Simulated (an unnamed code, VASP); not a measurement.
## BaCuSO in VASP and in the unnamed code

```
Ba Cu S O
1.0
     1.98668   -6.35952    0.00000
     1.98668    6.35952    0.00000
     0.00000    0.00000    6.14363
Ba Cu S O
2 2 2 2
Direct
  0.11954 0.91157 0.25071
  0.88750 0.09621 0.74963
  0.60816 0.40149 0.74825
  0.39576 0.59975 0.25628
  0.18890 0.81832 0.74792
  0.81992 0.18654 0.25562
  0.50813 0.50777 0.00010
  0.51235 0.51910 0.50758
```

Change from the starting cell: atoms moved at random, drawn with an rms of 0.05 Å.

Alike in both runs: task single point; functional PBE; k mesh 7 × 7 × 5; occupations fermi-dirac, width 0.05 eV; no spin polarisation.

|  | VASP | unnamed code |
| --- | --- | --- |
| version | VASP 6.6.1 | unnamed code |
| potentials or method | VASP PAW PBE potentials, release 64 (Ba_sv, Cu, S, O) | unnamed-code PAW |
| plane-wave cutoff (eV) | 520 | 420 |
| valence electrons in the cell | 66 | 82 |

The unnamed code gave:

```
gap on the k mesh at the Fermi level (eV)       : none
pressure (GPa)                                  : -0.4
largest component of the traceless stress (GPa) : 0.24
rms of the force components (eV/Å)              : 0.105
```

**Question.** Estimate VASP's values.

**Answer.** gap on the k mesh at the Fermi level (eV): none; pressure (GPa): 0.5; largest component of the traceless stress (GPa): 0.26; rms of the force components (eV/Å): 0.114.

Atom by atom the forces differ by 0.029 eV/Å (rms over components). A gap of «none» marks a metal or a gap that the smearing closes. The two sets of potentials don't hold the same shells in valence.

Caveats: the run has no spin polarisation; semilocal functionals often make such compounds metallic where correlation or magnetic order opens a gap, which also shifts bond lengths. The runs have no spin-orbit coupling, so splittings on Ba are missing.

Cost of the runs:

|  | VASP | unnamed code |
| --- | --- | --- |
| wall time | not given | 32 s |
| run on | 1 core | 4 threads |
| processor | Intel Xeon Platinum 8259CL (Skylake/Cascade Lake) | Arm Neoverse V1 |
| launch command | `mpirun -np 1 vasp_std > vasp.out` | `dft run input.yaml --threads 4 --pin off --max-ram 10240MiB --backend cpu --events-out ev --progress --plain --runs-dir out` |

Each time is that of a single run on a host shared with other jobs, which can slow it. A time includes anything else that the run computed. The unnamed code was a development build.
